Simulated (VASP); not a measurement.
# Te2W in VASP: a series of runs

Runs on Te2W. Level: PBE. Tasks: single point.

Program: VASP 6.6.1. These are calculated values, not measurements. Logs are shortened: lines on timing, memory, paths and dates and some standing lists are left out, and cuts for length are marked.

## Step 1: The structure

The cell holds a slab with vacuum, 3 atoms: a = 3.561 Å, b = 3.561 Å, c = 9.587 Å, α = 90.00°, β = 90.00°, γ = 120.00°.

## Step 2: Single point, PBE

The input, INCAR:

```
SYSTEM = Te2W
PREC = Accurate ; ENCUT = 460
EDIFF = 1E-7 ; ISMEAR = 0
SIGMA = 0.05 ; LREAL = .False.
LASPH = .True. ; NELM = 120
ALGO = Normal ; ISIF = 2
LWAVE = .False. ; LCHARG = .False.
GGA = PE ; NBANDS = 24
LVHAR = .True. ; LVACPOTAV = .True.
IDIPOL = 3
```

The input, KPOINTS:

```
regular mesh
0
Gamma
  7 7 1
  0 0 0
```

The input, POSCAR:

```
Te2W
1.0
    3.5605951600      0.0000000000      0.0000000000
   -1.7802975800      3.0835658600      0.0000000000
    0.0000000000      0.0000000000      9.5865735768
Te W
2 1
Direct
    0.3333333333      0.6666666667      0.3129376702
    0.3333333333      0.6666666667      0.6870623298
    0.0000000000      0.0000000000      0.5000000000
```

Potentials or basis: VASP PAW PBE potentials, release 64 (Te, W_sv).

Launch:

```
cat potpaw_PBE.64/Te/POTCAR potpaw_PBE.64/W_sv/POTCAR > POTCAR
mpirun -np 1 vasp_std > vasp.out
```

OUTCAR:

```text
SYSTEM = Te2W
   PREC = Accurate
   ENCUT = 460
   EDIFF = 1E-7
   ISMEAR = 0
   LREAL = .False.
   LASPH = .True.
   NELM = 120
   ISIF = 2
   GGA = PE

 Found      8 irreducible k-points:

 Following reciprocal coordinates:
            Coordinates               Weight
  0.000000  0.000000  0.000000      1.000000
  0.142857  0.000000  0.000000      6.000000
  0.285714 -0.000000  0.000000      6.000000
  0.428571 -0.000000  0.000000      6.000000
  0.142857  0.142857  0.000000      6.000000
  0.285714  0.142857  0.000000     12.000000
   k-points           NKPTS =      8   k-points in BZ     NKDIM =      8   number of bands    NBANDS=     24
   number of dos      NEDOS =    301   number of ions     NIONS =      3
   total plane-waves  NPLWV =  54880
   dimension x,y,z NGX =    28 NGY =   28 NGZ =   70
   dimension x,y,z NGXF=    56 NGYF=   56 NGZF=  140
   ions per type =               2   1
   NGX,Y,Z   is equivalent  to a cutoff of  13.07, 13.07, 12.14 a.u.
   NGXF,Y,Z  is equivalent  to a cutoff of  26.15, 26.15, 24.28 a.u.
 SYSTEM =  Te2W
   PREC   = accura    normal or accurate (medium, high low for compatibility)
   ISTART =      0    job   : 0-new  1-cont  2-samecut
   ICHARG =      2    charge: 1-file 2-atom 10-const
   ISPIN  =      1    spin polarized calculation?
   LNONCOLLINEAR =      F non collinear calculations
   LSORBIT =      F    spin-orbit coupling
   LASPH  =      T    aspherical Exc in radial PAW
   ENCUT  =  460.0 eV  33.81 Ry    5.81 a.u.   6.23  6.23 16.76*2*pi/ulx,y,z
   NELM   =    120;   NELMIN=  2; NELMDL= -5     # of ELM steps
   EDIFF  = 0.1E-06   stopping-criterion for ELM
   LREAL  =      F    real-space projection
   EDIFFG = 0.1E-05   stopping-criterion for IOM
   NSW    =      0    number of steps for IOM
   IBRION =     -1    ionic relax: 0-MD 1-quasi-New 2-CG
   NFREE  =      0    steps in history (QN), initial steepest desc. (CG)
   ISIF   =      2    stress and relaxation
   ISYM   =      2    0-nonsym 1-usesym 2-fastsym
   POTIM  = 0.5000    time-step for ionic-motion
   TEBEG  =    0.0;   TEEND  =   0.0 temperature during run
   PSTRESS=    0.0 pullay stress
   NELECT =      26.0000    total number of electrons
   NUPDOWN=      -1.0000    fix difference up-down
   EMIN   =  10.00;   EMAX   =-10.00  energy-range for DOS
   EFERMI =   0.00;   METHOD = LEGACY
   ISMEAR =     0;   SIGMA  =   0.05  broadening in eV -4-tet -1-fermi 0-gaus
   EFERMI_NEDOS =   21; number of points for ismear=-14 and -15
   IALGO  =     38    algorithm
   IMIX   =      4    mixing-type and parameters
     AMIX     =   0.40;   BMIX     =  1.00
     AMIX_MAG =   1.60;   BMIX_MAG =  1.00
  volume/ion in A,a.u.               =      35.08       236.76
  Fermi-wavevector in a.u.,A,eV,Ry     =   1.027195  1.941117 14.355907  1.055129
  Thomas-Fermi vector in A             =   2.161127
   LORBIT       =      0    0 simple, 1 ext, 2 COOP (PROOUT), +10 PAW based schemes
   GGA     = PE    functional components
   LHFCALC =     F    Hartree Fock is set to
   AEXX    =    0.0000 exact exchange contribution
   IVDW    =     0    specifies the selected vdW correction
   LEPSILON=     F    determine dielectric tensor
   LRPA    =     F    only Hartree local field effects (RPA)
 non-spin polarized calculation
 Gauss-broadening in eV      SIGMA  =   0.05
  energy-cutoff  :      460.00
  volume of cell :      105.25
 maximum number of plane-waves:      2372
 NGX is ok and might be reduce to    28
   NGX = 13   NGY = 13   NGZ = 33

 number of electron      26.0000002 magnetization

 Free energy of the ion-electron system (eV)
  ---------------------------------------------------
  ext. energy  EPLUGINS =         0.00000000
  ---------------------------------------------------
  free energy    TOTEN  =       -19.39980602 eV

  energy without entropy =      -19.39980602  energy(sigma->0) =      -19.39980602

 E-fermi :   4.5594     XC(G=0):  -8.2354

 val. band max:        4.0865982884   @ k =   0.2857   0.2857   0.0000
 cond. band min:       5.6137083442   @ k =   0.2857   0.2857   0.0000
 fundamental gap:      1.5271100558
 Fermi energy:         4.5594439811

 k-point     1 :       0.0000    0.0000    0.0000
  band No.  band energies     occupation
      1     -69.6331      2.00000
      2     -33.8345      2.00000
      3     -33.8164      2.00000
      4     -33.8164      2.00000
      5      -8.7097      2.00000
      6      -7.4795      2.00000
[... 16 lines left out ...]
     23      13.1162      0.00000
     24      13.8811      0.00000

 k-point     2 :       0.1429    0.0000    0.0000
  band No.  band energies     occupation
      1     -69.6325      2.00000
      2     -33.8346      2.00000
      3     -33.8308      2.00000
      4     -33.8207      2.00000
      5      -8.4210      2.00000
      6      -7.2967      2.00000
[... 16 lines left out ...]
     23      14.0218      0.00000
     24      14.1994      0.00000

 k-point     3 :       0.2857   -0.0000    0.0000
  band No.  band energies     occupation
      1     -69.6312      2.00000
      2     -33.8752      2.00000
      3     -33.8305      2.00000
      4     -33.8224      2.00000
      5      -7.6457      2.00000
      6      -6.8146      2.00000
[... 16 lines left out ...]
     23      14.3894      0.00000
     24      14.5053      0.00000

 k-point     4 :       0.4286   -0.0000    0.0000
  band No.  band energies     occupation
      1     -69.6301      2.00000
      2     -33.9075      2.00000
      3     -33.8382      2.00000
      4     -33.8156      2.00000
      5      -6.7861      2.00000
      6      -6.3139      2.00000
[... 16 lines left out ...]
     23      13.2569      0.00000
     24      13.2994      0.00000

 k-point     5 :       0.1429    0.1429    0.0000
  band No.  band energies     occupation
      1     -69.6315      2.00000
      2     -33.8615      2.00000
      3     -33.8303      2.00000
      4     -33.8247      2.00000
      5      -7.8856      2.00000
      6      -6.9610      2.00000
[... 16 lines left out ...]
     23      13.3184      0.00000
     24      13.8205      0.00000

 k-point     6 :       0.2857    0.1429    0.0000
  band No.  band energies     occupation
      1     -69.6304      2.00000
      2     -33.8928      2.00000
      3     -33.8442      2.00000
      4     -33.8171      2.00000
      5      -7.0292      2.00000
      6      -6.4424      2.00000
[... 16 lines left out ...]
     23      12.8490      0.00000
     24      14.2292      0.00000

 [... further k-points ...]

------------------------ aborting loop because EDIFF is reached ----------------------------------------

 dipolmoment           0.000000      0.000000      0.000000 electrons x Angstroem

  FORCE on cell =-STRESS in cart. coord.  units (eV):
  Direction    XX          YY          ZZ          XY          YZ          ZX
  --------------------------------------------------------------------------------------
  -------------------------------------------------------------------------------------
  Total        0.2853677      0.2853677      1.4337048      0.0000000      0.0000000     -0.0000000
  in kB        4.3438632      4.3438632     21.8238352      0.0000000      0.0000000     -0.0000000
  external PRESSURE =      10.1705205 kB  Pullay stress =       0.0000000 kB

 VOLUME and BASIS-vectors are now :
 -----------------------------------------------------------------------------
  energy-cutoff  :      460.00
  volume of cell :      105.25
      direct lattice vectors                 reciprocal lattice vectors
     3.560595160  0.000000000  0.000000000     0.280851924  0.162149934  0.000000000
    -1.780297580  3.083565860  0.000000000     0.000000000  0.324299868  0.000000000
     0.000000000  0.000000000  9.586573577     0.000000000  0.000000000  0.104312557

 POSITION                                       TOTAL-FORCE (eV/Angst)
 -----------------------------------------------------------------------------------
     -0.00000      2.05571      3.00000        -0.000000     -0.000000     -0.297411
     -0.00000      2.05571      6.58657        -0.000000      0.000000      0.297411
      0.00000      0.00000      4.79329         0.000000      0.000000      0.000000
 -----------------------------------------------------------------------------------
    total drift:                                0.000000     -0.000000     -0.000000

  FREE ENERGIE OF THE ION-ELECTRON SYSTEM (eV)
  ---------------------------------------------------
  free  energy   TOTEN  =       -19.3998060173 eV

  energy  without entropy=      -19.3998060173  energy(sigma->0) =      -19.39980602
```

Run time: 22 s. Hardware: 1 thread of Intel Xeon Platinum 8488C (Sapphire Rapids), shared host; peak memory 0.22 GiB.

The run converged, but some of its settings lie outside the range that counts as converged, so its numbers aren't taken as properties of the slab.

Results:

| Item | Value |
| --- | --- |
| Free energy | -19.3998 eV |
| Largest force | 0.297 eV/Å |
| Band gap on the k mesh | 1.53 eV, direct |

Caveat: spin-orbit coupling is left out, which moves the levels of the heavy elements.

## Step 3: Single point, PBE

This run uses another cell than the first one, of 57.04 Å³/atom, 1.626 times its volume.

The input, INCAR:

```
SYSTEM = Te2W
PREC = Accurate ; ENCUT = 340
EDIFF = 1E-7 ; ISMEAR = 0
SIGMA = 0.05 ; LREAL = .False.
LASPH = .True. ; NELM = 120
ALGO = Normal ; ISIF = 2
LWAVE = .False. ; LCHARG = .False.
LDIPOL = .True. ; IDIPOL = 3
DIPOL = 0.5 0.5 0.500 ; GGA = PE
NBANDS = 24 ; LVHAR = .True.
LVACPOTAV = .True.
```

KPOINTS is that of step 2.

The input, POSCAR:

```
Te2W
1.0
    3.5605951600      0.0000000000      0.0000000000
   -1.7802975800      3.0835658600      0.0000000000
    0.0000000000      0.0000000000     15.5865735768
Te W
2 1
Direct
    0.3333333333      0.6666666667      0.3849466960
    0.3333333333      0.6666666667      0.6150533040
    0.0000000000      0.0000000000      0.5000000000
```

Potentials or basis: VASP PAW PBE potentials, release 64 (Te, W_sv).

Launch:

```
cat potpaw_PBE.64/Te/POTCAR potpaw_PBE.64/W_sv/POTCAR > POTCAR
mpirun -np 1 vasp_std > vasp.out
```

It took 25 s on 1 thread of Intel Xeon Platinum 8488C (Sapphire Rapids), shared host; peak memory 0.22 GiB.

These settings aren't checked as converged: the numbers below hold their error.

What came out:

* Free energy: -19.4294 eV
* Largest force: 0.305 eV/Å
* Band gap on the k mesh: 1.53 eV, direct
* Ionisation potential of the upper face: 4.94 eV

Caveat: spin-orbit coupling is left out, which moves the levels of the heavy elements.

## Step 4: Single point, PBE

This run uses another cell than the first one, of 57.04 Å³/atom, 1.626 times its volume.

Changes to INCAR since step 3:

```diff
@@ -1,3 +1,3 @@
 SYSTEM = Te2W
-PREC = Accurate ; ENCUT = 340
+PREC = Accurate ; ENCUT = 400
 EDIFF = 1E-7 ; ISMEAR = 0
```

KPOINTS is that of step 3.

POSCAR is that of step 3.

Launch:

```
cat potpaw_PBE.64/Te/POTCAR potpaw_PBE.64/W_sv/POTCAR > POTCAR
mpirun -np 1 vasp_std > vasp.out
```

Run time: 24 s. Hardware: 1 thread of Intel Xeon Platinum 8488C (Sapphire Rapids), shared host; peak memory 0.23 GiB.

These settings aren't checked as converged: the numbers below hold their error.

What came out:

```
Free energy                            : -19.4303 eV
Largest force                          : 0.303 eV/Å
Band gap on the k mesh                 : 1.53 eV, direct
Ionisation potential of the upper face : 4.94 eV
```

Caveat: spin-orbit coupling is left out, which moves the levels of the heavy elements.

## Step 5: Single point, PBE

This run uses another cell than the first one, of 49.72 Å³/atom, 1.417 times its volume.

The input, INCAR:

```
SYSTEM = Te2W
PREC = Accurate ; ENCUT = 460
EDIFF = 1E-7 ; ISMEAR = 0
SIGMA = 0.05 ; LREAL = .False.
LASPH = .True. ; NELM = 120
ALGO = Normal ; ISIF = 2
LWAVE = .False. ; LCHARG = .False.
GGA = PE ; NBANDS = 24
LVHAR = .True. ; LVACPOTAV = .True.
IDIPOL = 3
```

KPOINTS is that of step 4.

The input, POSCAR:

```
Te2W
1.0
    3.5605951600      0.0000000000      0.0000000000
   -1.7802975800      3.0835658600      0.0000000000
    0.0000000000      0.0000000000     13.5865735768
Te W
2 1
Direct
    0.3333333333      0.6666666667      0.3680103723
    0.3333333333      0.6666666667      0.6319896277
    0.0000000000      0.0000000000      0.5000000000
```

Launch:

```
cat potpaw_PBE.64/Te/POTCAR potpaw_PBE.64/W_sv/POTCAR > POTCAR
mpirun -np 1 vasp_std > vasp.out
```

It took 37 s on 1 thread of Intel Xeon Platinum 8488C (Sapphire Rapids), shared host; peak memory 0.24 GiB.

The run converged, but some of its settings lie outside the range that counts as converged, so its numbers aren't taken as properties of the slab.

What came out:

```yaml
Free_energy: -19.4307 eV
Largest_force: 0.302 eV/Å
Band_gap_on_the_k_mesh: 1.53 eV, direct
```

Caveat: spin-orbit coupling is left out, which moves the levels of the heavy elements.

## Step 6: Single point, PBE

This run uses another cell than the first one, of 57.04 Å³/atom, 1.626 times its volume.

The input, INCAR:

```
SYSTEM = Te2W
PREC = Accurate ; ENCUT = 460
EDIFF = 1E-7 ; ISMEAR = 0
SIGMA = 0.3 ; LREAL = .False.
LASPH = .True. ; NELM = 120
ALGO = Normal ; ISIF = 2
LWAVE = .False. ; LCHARG = .False.
LDIPOL = .True. ; IDIPOL = 3
DIPOL = 0.5 0.5 0.500 ; GGA = PE
NBANDS = 24 ; LVHAR = .True.
LVACPOTAV = .True.
```

KPOINTS is that of step 5.

The input, POSCAR:

```
Te2W
1.0
    3.5605951600      0.0000000000      0.0000000000
   -1.7802975800      3.0835658600      0.0000000000
    0.0000000000      0.0000000000     15.5865735768
Te W
2 1
Direct
    0.3333333333      0.6666666667      0.3849466960
    0.3333333333      0.6666666667      0.6150533040
    0.0000000000      0.0000000000      0.5000000000
```

Potentials or basis: VASP PAW PBE potentials, release 64 (Te, W_sv).

Launch:

```
cat potpaw_PBE.64/Te/POTCAR potpaw_PBE.64/W_sv/POTCAR > POTCAR
mpirun -np 1 vasp_std > vasp.out
```

It took 38 s on 1 thread of Intel Xeon Platinum 8488C (Sapphire Rapids), shared host; peak memory 0.27 GiB.

The run converged, but some of its settings lie outside the range that counts as converged, so its numbers aren't taken as properties of the slab.

What came out:

```
Free energy                            : -19.4305 eV
Largest force                          : 0.303 eV/Å
Band gap on the k mesh                 : 1.53 eV, direct
Ionisation potential of the upper face : 4.94 eV
```

Caveat: spin-orbit coupling is left out, which moves the levels of the heavy elements.
